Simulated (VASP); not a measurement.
TiTeS: equation of state with PBE

Crystal: TiTeS.

```
CELL_PARAMETERS angstrom
3.60350 0.00000 0.00000
-1.80175 3.12072 0.00000
0.00000 0.00000 6.52559
ATOMIC_POSITIONS crystal
Te 0.00000 0.00000 0.74701
Ti 0.33333 0.66667 0.03327
S 0.66667 0.33333 0.21972
```

The cell comes from a database or a generator and needn't be the stable form of this composition.

```yaml
Program: VASP 6.6.1
Task: equation of state
Functional: PBE
Potentials_or_basis: VASP PAW PBE potentials, release 64 (Te, Ti_sv, S)
Cutoff: 520 eV
k_mesh: 9 × 9 × 4
Occupations: fermi-dirac, width 0.05 eV
Spin: no spin polarisation
```

* Equilibrium volume: 24.63 Å³/atom
* Bulk modulus at fixed shape and positions: 71 GPa
* Pressure derivative of the bulk modulus: 4.1

Energy against volume, from the lowest point:
```csv
volume (Å³/atom),energy (meV/atom)
22.994,26.82
23.483,12.57
23.972,3.81
24.461,0.00
24.950,0.68
25.440,5.40
25.929,13.77
```

All runs of the series together: 5.3 min on 1 thread of Intel(R) Xeon(R) 6975P-C (Granite Rapids) (shared host).

Caveat: the cell was scaled at fixed shape and fractional positions, which overstates the stiffness of a crystal with free parameters, most of all of layers and chains; this functional lacks dispersion, which binds the layers, so the pressure and a relaxed spacing across them are unreliable. The run has no spin-orbit coupling, so splittings on Te are missing.
